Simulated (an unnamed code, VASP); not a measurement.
## CaBr2: VASP beside the unnamed code

Aim: how closely do two programs agree when they are given the same cell, functional and k mesh?

Main program and level: unnamed code; plane waves, with VASP 6.6.1 beside it; single point at PBEsol with D3(BJ).

The database entry behind the starting cell differs from later determinations by our own check (inner coordinates taken from another compound), so it need not match the best structure at ambient conditions.

## Step 1: Starting point

The cell holds 12 atoms: 8 Br and 4 Ca. Its edges and angles: a = 4.342 Å, b = 6.871 Å, c = 27.839 Å, α = 90.0°, β = 90.0°, γ = 90.0°. It derives from CaBr2. The (1 0 0) slab of CaBr2, cut from the database cell (so at first; earlier steps may have moved the atoms). Vacuum lies along c.

## Step 2: unnamed code: single point, PBEsol with D3(BJ)

The unnamed code runs on its default PAW (the set named soft_2) files.

With cell and atoms fixed, the geometry can't cause a difference; cores, projectors, grids and the points listed under the comparison can.

The input, input.yaml:

```yaml
crystal:
  lattice:
    - [4.342, 0.0, 0.0]
    - [0.0, 6.871, 0.0]
    - [0.0, 0.0, 27.8388]
  atoms:
    - { symbol: Br, position: [0.5, 0.175, 0.26940816] }
    - { symbol: Br, position: [0.5, 0.825, 0.37583517] }
    - { symbol: Br, position: [0.0, 0.325, 0.38766039] }
    - { symbol: Br, position: [0.0, 0.675, 0.49408739] }
    - { symbol: Br, position: [0.5, 0.1556856018, 0.4968954839] }
    - { symbol: Br, position: [0.5, 0.8689581818, 0.6104429325] }
    - { symbol: Br, position: [0.0, 0.3544850952, 0.6097710373] }
    - { symbol: Br, position: [0.0, 0.6196407004, 0.7232154997] }
    - { symbol: Ca, position: [0.0, 0.0, 0.32262166] }
    - { symbol: Ca, position: [0.5, 0.5, 0.44087389] }
    - { symbol: Ca, position: [0.0, 0.0129274348, 0.5530896518] }
    - { symbol: Ca, position: [0.5, 0.5244237432, 0.6654315234] }
hamiltonian:
  xc: pbesol
  pseudopotentials: { kind: paw }
  dispersion: d3bj
kpoints:
  mp_grid: { grid: [4, 3, 1] }
scf:
  occupations: { method: gaussian, width: 0.05 }
  n_extra_bands: 7
efield:
  axis: 3
  dipole_correction: true
  ramp_width: 0.04
output:
  forces: true
  eigenvalues: true
```

Command:

```
> dft run input.yaml --threads 4 --pin off --max-ram 9216MiB --backend cpu --events-out ev --progress --plain --runs-dir out
```

Numbers of over 12 decimals in the logs are rounded to 6 here.

The log of the run:

```text
scf.n_extra_bands = 7 over 48 filled bands (N_el = 96.0): the run solves 55 bands
Engine: dft, aarch64-unknown-linux-gnu
Pseudopotentials: kind: paw
Pseudopotential: Br, paw, valence charge 7, recommended cutoff 420 eV (normal), Br.paw
Pseudopotential: Ca, paw, valence charge 10, recommended cutoff 420 eV (normal), Ca.paw
Functional definition: PBEsol
  exchange = pbesol_x
  correlation = pbesol_c
Crystal: 12 atoms, lattice volume = 830.539 Å³
Basis set: ecut = 420 eV, 16277 PW (Γ), exchange–correlation on 60×96×384 points (8 copies of the dense FFT grid, shifted against one another)
Bands: 55, of which v1, the nominal top of the filled ones, is band 48 counted from 1 (47 counted from 0)
Symmetry: 2 space group operations
Space group: Pm (ITA 6), of the structure as read, at distance tolerance 9.4e-5 Å
k-points: 6 of 12 (time reversal used)
Non-local potential: Br, projectors of the file, l = 0: 2, l = 1: 2, l = 2: 2
Non-local potential: Ca, projectors of the file, l = 0: 3, l = 1: 2, l = 2: 2
PAW form: soft (Blöchl's): semilocal exchange-correlation on the pseudo side does not see the compensation charge
PAW frozen core: Br, regenerated for the run's functional, and the local potential with it (the file was generated under x = pbe(κ = 0.804, μ = 0.219515), c = pbe(β = 0.066725))
PAW frozen core: Ca, regenerated for the run's functional, and the local potential with it (the file was generated under x = pbe(κ = 0.804, μ = 0.219515), c = pbe(β = 0.066725))
PAW one-centre angular grid: Br, 110 points (default); XC on 64 Gauss nodes
PAW one-centre angular grid: Ca, 110 points (default); XC on 64 Gauss nodes
Initial density: superposition of atomic densities (neutral atoms: chi_scale 0, normalization atom), corrected by the library's trained network
Initial wavefunctions: pseudopotential atomic-orbital guess
Functional: x = pbesol(κ = 0.804, μ = 0.123457), c = pbesol(β = 0.046)
SCF iter   1: F=—  HF=-29092.247367 eV  |F-HF|=—  |Δ(HF+E_count)|=         —  Δρ=1.44e-3  dr2=2.83e-2  ethr=1.77e-3  p=-0.007 e·Å  D=-1.61e-3 V/Å  ΔV_dip=0.04 eV  dr2_dipole=4.86e-6  V_vac-E_F(+/−)=5.09/5.05 eV  ⟨swp⟩=19.5  Hψ=2399  notcnv=0
efield: sawtooth ramp at fractional position 0.9763 (placed from the atoms, in the widest stretch of the axis that holds none; the zero of the levels goes with the place), width 0.0400; the density the first Hamiltonian is built on has a dipole p = -0.007 e·Å; the dipole correction subtracts the counter field D = -1.61e-3 V/Å, which shifts the + side's vacuum level by +0.04 eV against the − side's; the planar-averaged density in the ramp window peaks in size at 9.0e-6 e/Å³
preconditioner: auto → Resta (q_TF=auto, 1.904 Å⁻¹)  ε∞=2.2  [insulator: Δε(μ)=4.249 eV  Ē_g=9.273 eV  σ=0.050 eV  W_gap=1.00  n_scr=106 (ndim 8)  ℏωp=10.3 eV  f_vac=0.518  D(μ)=0.00/eV (n_scr^D=0)  ε∞_Penn≈2.2  vacuum switching on, ρ_ref=6.2e-3 e/Å³]
SCF iter   2: F=—  HF=-29092.244721 eV  |F-HF|=—  |Δ(HF+E_count)|=   2.65e-3  Δρ=6.95e-4  dr2=5.78e-3  ethr=2.95e-5  p=-0.005 e·Å  D=-1.17e-3 V/Å  ΔV_dip=0.03 eV  dr2_dipole=7.88e-8  V_vac-E_F(+/−)=5.11/5.07 eV  ⟨swp⟩=3.0  Hψ=651  notcnv=0  defer=16
SCF iter   3: F=—  HF=-29092.245089 eV  |F-HF|=—  |Δ(HF+E_count)|=   3.68e-4  Δρ=2.22e-4  dr2=5.17e-4  ethr=6.02e-6  p=-0.007 e·Å  D=-1.45e-3 V/Å  ΔV_dip=0.04 eV  dr2_dipole=2.05e-7  V_vac-E_F(+/−)=5.13/5.09 eV  ⟨swp⟩=2.2  Hψ=486  notcnv=0  defer=16
SCF iter   4: F=—  HF=-29092.245142 eV  |F-HF|=—  |Δ(HF+E_count)|=   5.33e-5  Δρ=7.13e-5  dr2=4.51e-5  ethr=5.39e-7  p=-0.006 e·Å  D=-1.40e-3 V/Å  ΔV_dip=0.04 eV  dr2_dipole=2.97e-8  V_vac-E_F(+/−)=5.14/5.10 eV  ⟨swp⟩=2.0  Hψ=464  notcnv=0  defer=16
SCF iter   5: F=—  HF=-29092.245274 eV  |F-HF|=—  |Δ(HF+E_count)|=   1.32e-4  Δρ=1.56e-5  dr2=3.09e-6  ethr=4.70e-8  p=-0.007 e·Å  D=-1.47e-3 V/Å  ΔV_dip=0.04 eV  dr2_dipole=2.29e-9  V_vac-E_F(+/−)=5.15/5.11 eV  ⟨swp⟩=2.0  Hψ=484  notcnv=0  defer=16
SCF iter   6: F=—  HF=-29092.245277 eV  |F-HF|=—  |Δ(HF+E_count)|=   3.39e-6  Δρ=5.13e-6  dr2=2.89e-7  ethr=3.22e-9  p=-0.007 e·Å  D=-1.47e-3 V/Å  ΔV_dip=0.04 eV  dr2_dipole=2.33e-9  V_vac-E_F(+/−)=5.15/5.11 eV  ⟨swp⟩=2.0  Hψ=518  notcnv=0  defer=16
SCF iter   7: F=-29092.245278 eV  HF=-29092.245278 eV  |F-HF|=2.97e-8  |Δ(HF+E_count)|=   4.65e-7  Δρ=1.24e-6  dr2=1.52e-8  ethr=1.04e-10  p=-0.007 e·Å  D=-1.48e-3 V/Å  ΔV_dip=0.04 eV  dr2_dipole=1.46e-10  V_vac-E_F(+/−)=5.15/5.11 eV  ⟨swp⟩=22.0  Hψ=1791  notcnv=0
SCF 1 converged in 7 iterations: F = -29092.245278 eV  dr2 = 1.52e-8
  greatest PAW one-centre occupation: 0.995 electrons in one spin orbital (limit 2), on the Ca atom at site 10 (counted from 0), in its partial waves of l = 0
SCF converged after 7 iterations
Free energy (F): -29092.245278 eV
Harris-Foulkes:  -29092.245278 eV  (|F-HF|=2.97e-8)
Internal energy: -29092.245278 eV  (E = F + TS)
E sigma→0 (E₀):  -29092.245278 eV
Fermi energy:    -0.546441 eV
Dipole field:    D = -0.001471 V/Å  (p = -0.006750 e·Å, saw-weighted, corrected)
Work function:   Φ+ = 5.1474 eV   Φ− = 5.1065 eV
Levels:          The Fermi level and band energies are counted from a zero that moves with the ramp; work functions are not
--- Per-component energies (eV) ---
  E_band       = -1330.461569
  E_kinetic    = 2180.535576
  E_local      = -42575.446436  (includes V_loc(G=0)·N_el)
  E_nonlocal   = 822.775492
  E_hartree    = 20054.668113
  E_xc         = -2638.742039
  E_vxc        = -1515.636775  (∫ρ·V_xc dr)
  E_paw        = -20969.367474  (= ΣΔE_a)
  E_vpaw       = -352.029635  (= ΣTr[D̂ρ^β])
  E_aug_tail   = -0.000023  (compensation charges beyond the density's cutoff)
  E_efield     = 0.000005  (sawtooth field / dipole correction)
  E_vefield    = -0.002224  (∫n·V_field dr)
  E_ewald      = 14034.233138
  E_disp       = -2.114969  (pairwise vdW)
  E_core_change = 1.213340  (= ΣΔE_core)
  E_smearing   = -0.000000  (= −TS)
  E_closure    = -0.000000  (closes the sum)
  Σ components = -29092.245278   (vs F -29092.245278, Δ=0.00e0)
--- Forces (eV/Å), atoms counted from 1 ---
  atom   1  Br     0.00000000    -0.45647038     0.39678422
  atom   2  Br     0.00000000    -0.06977907    -0.05008377
  atom   3  Br     0.00000000     0.08601839     0.06123121
  atom   4  Br     0.00000000    -0.15863808    -0.09239461
  atom   5  Br     0.00000000     0.00621367     0.00016623
  atom   6  Br     0.00000000     0.01498429     0.01163730
  atom   7  Br     0.00000000     0.00706762    -0.01597388
  atom   8  Br     0.00000000    -0.00383179    -0.00381186
  atom   9  Ca     0.00000000     0.56988868    -0.21602294
  atom  10  Ca     0.00000000     0.02618590    -0.10387218
  atom  11  Ca     0.00000000    -0.00759071    -0.00632266
  atom  12  Ca     0.00000000    -0.01407254     0.01865373
  max |Σ_I F_I| component: 2.40e-5 eV/Å
--- Band table (eV; the first three rows and the last of 6) ---
  k-point 0: bands = [... 44 lower, -2.9916, -2.9748, -2.9357, -2.7053, 1.5924, 1.6416, 1.9249, 2.0073, ... 3 higher]
  k-point 1: bands = [... 44 lower, -3.0026, -2.9752, -2.9481, -2.7427, 1.7700, 1.8993, 2.0527, 2.1401, ... 3 higher]
  k-point 2: bands = [... 44 lower, -3.0535, -3.0037, -2.9514, -2.6976, 2.2155, 2.2597, 2.3351, 2.3834, ... 3 higher]
  k-point 5: bands = [... 44 lower, -3.1155, -3.0557, -2.9360, -2.6936, 1.9156, 2.0139, 2.3106, 2.3272, ... 3 higher]
```

The job ended after 15 s (4 threads of Arm Neoverse V1, shared host; peak memory 1.3 GiB; 52 s of CPU time).

## Step 3: VASP: single point, PBEsol with D3(BJ)

The same cell, functional, mesh and smearing now go to VASP, with its own data sets and cutoff.

Lines of VASP's logs that name or quote its potential files are left out.

The input, INCAR:

```
SYSTEM = CaBr2
PREC = Normal
ENCUT = 300
EDIFF = 1E-06
NELM = 120
ISMEAR = 0
SIGMA = 0.05
LREAL = .FALSE.
ALGO = Fast
GGA = PS
IVDW = 12
NBANDS = 72
LORBIT = 11
LWAVE = .FALSE.
LCHARG = .TRUE.
IDIPOL = 3
LDIPOL = .TRUE.
DIPOL = 0.5 0.5 0.496
LVHAR = .TRUE.
LVACPOTAV = .TRUE.
LELF = .TRUE.
NEDOS = 1500
```

The input, POSCAR:

```
CaBr2
1.0
    4.3420000000      0.0000000000      0.0000000000
    0.0000000000      6.8710000000      0.0000000000
    0.0000000000      0.0000000000     27.8388000000
Br Ca
8 4
Direct
    0.5000000000      0.1750000000      0.2694081600
    0.5000000000      0.8250000000      0.3758351700
    0.0000000000      0.3250000000      0.3876603900
    0.0000000000      0.6750000000      0.4940873900
    0.5000000000      0.1556856018      0.4968954839
    0.5000000000      0.8689581818      0.6104429325
    0.0000000000      0.3544850952      0.6097710373
    0.0000000000      0.6196407004      0.7232154997
    0.0000000000      0.0000000000      0.3226216600
    0.5000000000      0.5000000000      0.4408738900
    0.0000000000      0.0129274348      0.5530896518
    0.5000000000      0.5244237432      0.6654315234
```

The input, KPOINTS:

```
Automatic mesh
0
Gamma
4 3 1
0 0 0
```

The projector-augmented-wave data sets are Br and Ca_pv (PBE family, release 64).

Command:

```
> mpirun -np 4 vasp_std
```

The log of the run:

```text
[banner, memory and clock lines left out]
running    4 mpi-ranks, on    1 nodes
 distrk:  each k-point on    4 cores,    1 groups
 distr:  one band on    1 cores,    4 groups

 POSCAR found type information on POSCAR BrCa
 POSCAR found :  2 types and      12 ions
|                                                                             |
|               ----> ADVICE to this user running VASP <----                  |
|                                                                             |
|     You enforced a specific xc type in the INCAR file but a different       |
|     [... a line on the potential file left out ...]
|     I HOPE YOU KNOW WHAT YOU ARE DOING!                                     |
|                                                                             |

 LDA part: xc-table for (Slater+PW92), standard interpolation
 POSCAR, INCAR and KPOINTS ok, starting setup
 FFT: planning ... GRIDC
 FFT: planning ... GRID_SOFT
 FFT: planning ... GRID
 WAVECAR not read
 entering main loop
       N       E                     dE             d eps       ncg     rms          rms(c)
DAV:   1     0.927156877457E+03    0.92716E+03   -0.22866E+04  1152   0.822E+02
DAV:   2     0.182567402747E+03   -0.74459E+03   -0.70367E+03   872   0.304E+02
DAV:   3    -0.287587437290E+02   -0.21133E+03   -0.20619E+03  1152   0.133E+02
DAV:   4    -0.466149333135E+02   -0.17856E+02   -0.17786E+02  1152   0.482E+01
DAV:   5    -0.473849386961E+02   -0.77001E+00   -0.76972E+00  1304   0.103E+01    0.560E+00
RMM:   6    -0.467278478242E+02    0.65709E+00   -0.95023E-01  1403   0.274E+00    0.337E+00
RMM:   7    -0.466609352673E+02    0.66913E-01   -0.13873E+00  1420   0.286E+00    0.126E+00
RMM:   8    -0.466935190193E+02   -0.32584E-01   -0.13887E-01  1331   0.160E+00    0.345E-01
RMM:   9    -0.466894439169E+02    0.40751E-02   -0.41670E-02  1496   0.750E-01    0.172E-01
RMM:  10    -0.466957407629E+02   -0.62968E-02   -0.11406E-02  1575   0.326E-01    0.117E-01
RMM:  11    -0.467008305995E+02   -0.50898E-02   -0.33827E-03  1552   0.172E-01    0.683E-02
RMM:  12    -0.467018905827E+02   -0.10600E-02   -0.20704E-03  1631   0.107E-01    0.230E-02
RMM:  13    -0.467022851097E+02   -0.39453E-03   -0.43720E-04  1654   0.546E-02    0.124E-02
RMM:  14    -0.467024631397E+02   -0.17803E-03   -0.17698E-04  1637   0.340E-02    0.101E-02
RMM:  15    -0.467025549222E+02   -0.91783E-04   -0.79315E-05  1551   0.229E-02    0.392E-03
RMM:  16    -0.467025886831E+02   -0.33761E-04   -0.29573E-05  1467   0.131E-02    0.250E-03
RMM:  17    -0.467026012227E+02   -0.12540E-04   -0.11320E-05  1341   0.945E-03    0.159E-03
RMM:  18    -0.467026093817E+02   -0.81589E-05   -0.56020E-06  1208   0.684E-03    0.778E-04
RMM:  19    -0.467026092849E+02    0.96779E-07   -0.27042E-06  1047   0.552E-03
|                                                                             |
|           W    W    AA    RRRRR   N    N  II  N    N   GGGG   !!!           |
|           W    W   A  A   R    R  NN   N  II  NN   N  G    G  !!!           |
|           W    W  A    A  R    R  N N  N  II  N N  N  G       !!!           |
|           W WW W  AAAAAA  RRRRR   N  N N  II  N  N N  G  GGG   !            |
|           WW  WW  A    A  R   R   N   NN  II  N   NN  G    G                |
|           W    W  A    A  R    R  N    N  II  N    N   GGGG   !!!           |
|                                                                             |
|     Did not find any points to average over, which means that no vacuum     |
|     field-free region was found. Please increase the size of  your cell     |
|     in the dimension of the dipole correction to obtain accurate            |
|     workfunction values.                                                    |
|                                                                             |

   1 F= -.48817223E+02 E0= -.48817223E+02  d E =-.176650E-11
```

(Part 1 of 2 ends here.)

[Lines on the potential files, build, host, timing and source positions are cut from VASP's logs without a mark.]

[Logs are printed without paths, hosts, clocks, repeated set-up lines and the standing remarks that a program may print on its own settings, such as how far it seeks lower states.]

[Hosts, paths, dates, database ids (printed as entryN), source tags and the programs' standing remarks are cut or masked in the printed files.]
